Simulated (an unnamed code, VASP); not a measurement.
# SnO2 (Cassiterite) in two plane-wave programs, part 2 of 2

Aim: how closely do two programs agree when they are given the same cell, functional and k mesh? The cell is taken from a series of runs on this material, whose earlier steps may have relaxed, scaled, displaced or heated it; both programs get it as it stands.

VASP 6.6.1 and the unnamed code.

So far. Step 5 (VASP: single point, PBE, pair 2): The run ends at a pressure of 23.04 GPa, with forces up to 0.025 eV/Å.

## (6) the unnamed code: single point, PBE, pair 2

Level of this step: the unnamed code beside VASP: Kohn-Sham DFT, plane waves, PBE (unnamed code).

The same cell, functional, mesh and smearing now go to the unnamed code, which takes its cutoff from its data sets.

The cell is taken from a series of runs on this material, whose earlier steps may have relaxed, scaled, displaced or heated it; both programs get it as it stands.

File input.yaml:

```yaml
crystal:
  lattice:
    - [4.738, 0.0, 0.0]
    - [0.0, 4.738, 0.0]
    - [0.0, 0.0, 3.05904]
  atoms:
    - { symbol: Sn, position: [0.0, 0.0, 0.0] }
    - { symbol: Sn, position: [0.5, 0.5, 0.5] }
    - { symbol: O, position: [0.3030055605, 0.3030055605, 0.0] }
    - { symbol: O, position: [0.1969944395, 0.8030055605, 0.5] }
    - { symbol: O, position: [0.6969944395, 0.6969944395, 0.0] }
    - { symbol: O, position: [0.8030055605, 0.1969944395, 0.5] }
kpoints:
  mp_grid: { grid: [6, 6, 8] }
  band_path:
    path:
      - [0.0, 0.0, 0.0]
      - [0.0, 0.5, 0.0]
      - [0.5, 0.5, 0.0]
      - [0.0, 0.0, 0.5]
      - [0.0, 0.5, 0.5]
      - [0.5, 0.5, 0.5]
    npoints: 1
hamiltonian:
  xc: pbe
scf:
  occupations: { method: fermi_dirac, width: 0.02 }
  n_extra_bands: 6
output:
  eigenvalues: true
  forces: true
  stress: true
  write_density: true
  write_potential: true
  elf: true
  volumetric_format: npy
```

Started as:

```bash
$ dft run input.yaml --threads 3 --pin off --max-ram 92160MiB --backend cuda --devices 1 --max-vram 13GiB --events-out ev --progress --plain --runs-dir out
```

Numbers of over 12 decimals in the logs are rounded to 6 here.

The program printed:

```text
[...]
GPUs: using 1 of 1 available (devices: 1).
[...]
GPU FFT provider: cuFFT
GPU libraries: cuBLAS 13.8.2, cuFFT 12.4.0, cuSOLVER 12.3.4
Crystal: 6 atoms, lattice volume = 68.671 Å³
Basis set: ecut = 420 eV, 1347 PW (Γ), exchange–correlation on 64×64×48 points (8 copies of the dense FFT grid, shifted against one another)
[...]
k-point 0: bands = [... 22 lower, 9.0399, 9.2700, 9.2700, 10.1552, 11.9370, 16.9875, 16.9875, 17.2413, ... 2 higher]
  k-point 1: bands = [... 22 lower, 8.3922, 9.3300, 9.3300, 10.0189, 12.8598, 17.5553, 17.6820, 17.6820, ... 2 higher]
  k-point 2: bands = [... 22 lower, 7.5855, 9.2432, 9.2432, 9.6293, 14.4335, 17.9259, 19.1917, 19.1917, ... 2 higher]
  k-point 49: bands = [... 22 lower, 9.1450, 9.1450, 9.2026, 9.2026, 15.2133, 15.2133, 19.3645, 19.3645, ... 2 higher]
[key lines of the parts left out:]
SCF converged after 6 iterations
Free energy (F): -14317.455743 eV
Fermi energy:    11.046170 eV
P = ⅓ Tr σ = 22.4334 GPa (224.334 kbar)
```

It took 13 s on 1 × NVIDIA H100 80GB HBM3 (shared by up to 6 runs) with 3 threads of AMD EPYC 7R13 (Zen 3), shared host; peak memory 0.93 GiB.

## (7) Differences

The two programs side by side:

| quantity | unnamed code | VASP | difference |
| --- | --- | --- | --- |
| pressure (GPa) | 22.43 | 23.04 | -0.60 |
| gap on the k mesh (eV) | 1.782 | 1.774 | +0.008 |

The largest component of a force difference here is 16 meV/Å. A gap on the mesh is an upper bound, since the band edges may lie between its points.

## (8) VASP: single point, PBE, pair 3

A single point takes one fixed geometry, so differences don't come from the geometry; what else differs is listed under the comparison. The cell compared in this pair holds 71.53 Å³, against 68.67 Å³ for the pair before.

File INCAR:

```
SYSTEM = SnO2
PREC = Accurate
ENCUT = 600
EDIFF = 1E-06
NELM = 120
ISMEAR = -1
SIGMA = 0.02
LREAL = .FALSE.
ALGO = Normal
GGA = PE
NBANDS = 32
LORBIT = 11
LWAVE = .FALSE.
LCHARG = .FALSE.
ISIF = 2
LASPH = .TRUE.
GGA_COMPAT = .FALSE.
EFERMI = MIDGAP
KPAR = 2
```

File POSCAR:

```
SnO2
1.0
    4.7380000000      0.0000000000      0.0000000000
    0.0000000000      4.7380000000      0.0000000000
    0.0000000000      0.0000000000      3.1865000000
Sn O
2 4
Direct
    0.0000000000      0.0000000000      0.0000000000
    0.5000000000      0.5000000000      0.5000000000
    0.3053985890      0.3053985890      0.0000000000
    0.1946014110      0.8053985890      0.5000000000
    0.6946014110      0.6946014110      0.0000000000
    0.8053985890      0.1946014110      0.5000000000
```

File KPOINTS:

```
Automatic mesh
0
Gamma
6 6 8
0 0 0
```

PAW data sets: Sn_d and O (PBE family, release 64).

Started as:

```bash
$ mpirun -np 2 vasp_std
```

The program printed:

```text
[... set-up lines as in an earlier step ...]
 entering main loop
       N       E                     dE             d eps       ncg     rms          rms(c)
DAV:   1     0.684820905308E+03    0.68482E+03   -0.28433E+04  3528   0.280E+03
DAV:   2     0.617239002812E+02   -0.62310E+03   -0.59682E+03  3528   0.720E+02
DAV:   3    -0.382756980496E+02   -0.10000E+03   -0.98198E+02  3656   0.231E+02
DAV:   4    -0.432681383200E+02   -0.49924E+01   -0.49711E+01  3848   0.570E+01
[...]
DAV:  12    -0.371766385461E+02   -0.24820E-05   -0.21377E-05  4640   0.465E-02    0.117E-02
DAV:  13    -0.371766357674E+02    0.27787E-05   -0.10776E-05  4112   0.471E-02    0.181E-03
DAV:  14    -0.371766354939E+02    0.27352E-06   -0.11710E-06  2400   0.974E-03
   1 F= -.37176635E+02 E0= -.37176635E+02  d E =-.338390E-15
```

OUTCAR, selected parts (step 8):

```text
  Total        4.6368330      4.6368330      5.7578713      0.0000000      0.0000000      0.0000000
  in kB      103.8551411    103.8551411    128.9640017      0.0000000      0.0000000      0.0000000
  external PRESSURE =     112.2247613 kB  Pullay stress =       0.0000000 kB

 POSITION                                       TOTAL-FORCE (eV/Angst)
 -----------------------------------------------------------------------------------
      0.00000      0.00000      0.00000         0.000000      0.000000      0.000000
      2.36900      2.36900      1.59325         0.000000      0.000000      0.000000
      1.44698      1.44698      0.00000        -0.010413     -0.010413     -0.000000
      0.92202      3.81598      1.59325         0.010413     -0.010413     -0.000000
      3.29102      3.29102      0.00000         0.010413      0.010413      0.000000
      3.81598      0.92202      1.59325        -0.010413      0.010413      0.000000
 -----------------------------------------------------------------------------------
    total drift:                                0.000000     -0.000000     -0.000000

  FREE ENERGIE OF THE ION-ELECTRON SYSTEM (eV)
  ---------------------------------------------------
  free  energy   TOTEN  =       -37.1766354939 eV

  energy  without entropy=      -37.1766354939  energy(sigma->0) =      -37.17663549

[... 1 part as in an earlier step ...]

[... 2 further parts left out ...]
[key lines of the parts left out:]
E-fermi :   6.7656
```

The run ends at a pressure of 11.22 GPa, with forces up to 0.015 eV/Å.

## (9) the unnamed code: single point, PBE, pair 3

The same cell, functional, mesh and smearing now go to the unnamed code, which takes its cutoff from its data sets.

The cell is taken from a series of runs on this material, whose earlier steps may have relaxed, scaled, displaced or heated it; both programs get it as it stands.

input.yaml, the sections that differ from step 6:

```yaml
crystal:
  lattice:
    - [4.738, 0.0, 0.0]
    - [0.0, 4.738, 0.0]
    - [0.0, 0.0, 3.1865]
  atoms:
    - { symbol: Sn, position: [0.0, 0.0, 0.0] }
    - { symbol: Sn, position: [0.5, 0.5, 0.5] }
    - { symbol: O, position: [0.305398589, 0.305398589, 0.0] }
    - { symbol: O, position: [0.194601411, 0.805398589, 0.5] }
    - { symbol: O, position: [0.694601411, 0.694601411, 0.0] }
    - { symbol: O, position: [0.805398589, 0.194601411, 0.5] }
output:
  eigenvalues: true
  forces: true
  stress: true
# kpoints, hamiltonian, scf: as in step 6
```

Started as:

```bash
$ dft run input.yaml --threads 3 --pin off --max-ram 92160MiB --backend cuda --devices 1 --max-vram 13GiB --events-out ev --progress --plain --runs-dir out
```

The program printed:

```text
[...]
GPUs: using 1 of 1 available (devices: 1).
[...]
GPU FFT provider: cuFFT
GPU libraries: cuBLAS 13.8.2, cuFFT 12.4.0, cuSOLVER 12.3.4
Crystal: 6 atoms, lattice volume = 71.533 Å³
Basis set: ecut = 420 eV, 1411 PW (Γ), exchange–correlation on 64×64×48 points (8 copies of the dense FFT grid, shifted against one another)
[...]
k-point 0: bands = [... 22 lower, 8.2987, 8.7515, 8.7515, 9.5331, 10.7779, 15.7567, 15.8776, 15.8776, ... 2 higher]
  k-point 1: bands = [... 22 lower, 7.7284, 8.7834, 8.7834, 9.4017, 11.7369, 16.0646, 16.5290, 16.5290, ... 2 higher]
  k-point 2: bands = [... 22 lower, 7.0374, 8.6829, 8.6829, 9.0299, 13.3368, 16.5071, 17.9662, 17.9662, ... 2 higher]
  k-point 49: bands = [... 22 lower, 8.5818, 8.5818, 8.6959, 8.6959, 14.3691, 14.3691, 18.4819, 18.4819, ... 2 higher]
[key lines of the parts left out:]
SCF converged after 6 iterations
Free energy (F): -14317.845777 eV
Fermi energy:    10.155579 eV
P = ⅓ Tr σ = 10.7023 GPa (107.023 kbar)
```

Run time: 12 s. Hardware: 1 × NVIDIA H100 80GB HBM3 (shared by up to 6 runs) with 3 threads of AMD EPYC 7R13 (Zen 3), shared host; peak memory 0.93 GiB.

## (10) Comparison

Both answers:

| quantity | unnamed code | VASP | difference |
| --- | --- | --- | --- |
| pressure (GPa) | 10.70 | 11.22 | -0.52 |
| gap on the k mesh (eV) | 1.245 | 1.236 | +0.009 |

The largest component of a force difference here is 11 meV/Å. A gap on the mesh is an upper bound, since the band edges may lie between its points.

## (11) Summary of results

| Property | Result |
| --- | --- |
| difference in gap on the k mesh (single point, PBE, pair 1) | 0.0060 eV |
| r.m.s. force difference (single point, PBE, pair 1) | 8.1 meV/Å |
| difference in pressure (single point, PBE, pair 1) | -0.56 GPa |
| difference in gap on the k mesh (single point, PBE, pair 2) | 0.0082 eV |
| r.m.s. force difference (single point, PBE, pair 2) | 11 meV/Å |
| difference in pressure (single point, PBE, pair 2) | -0.60 GPa |
| difference in gap on the k mesh (single point, PBE, pair 3) | 0.0091 eV |
| r.m.s. force difference (single point, PBE, pair 3) | 7.1 meV/Å |
| difference in pressure (single point, PBE, pair 3) | -0.52 GPa |

**Reading.** The r.m.s. force difference is 11 meV/Å (single point, PBE, pair 2), within the 12 meV/Å picked in this series as the mark of a large difference. 5 further pairs of this series are not shown here. How closely two codes agree says nothing of how well the functional describes the real material.

[Lines on the potential files, build, host, timing and source positions are cut from VASP's logs without a mark.]

[Logs are printed without paths, hosts, clocks, repeated set-up lines and the standing remarks that a program may print on its own settings, such as how far it seeks lower states.]

[Hosts, paths, dates, database ids (printed as entryN), source tags and the programs' standing remarks are cut or masked in the printed files.]

[VASP runs that did not converge can be left out without a line of their own.]
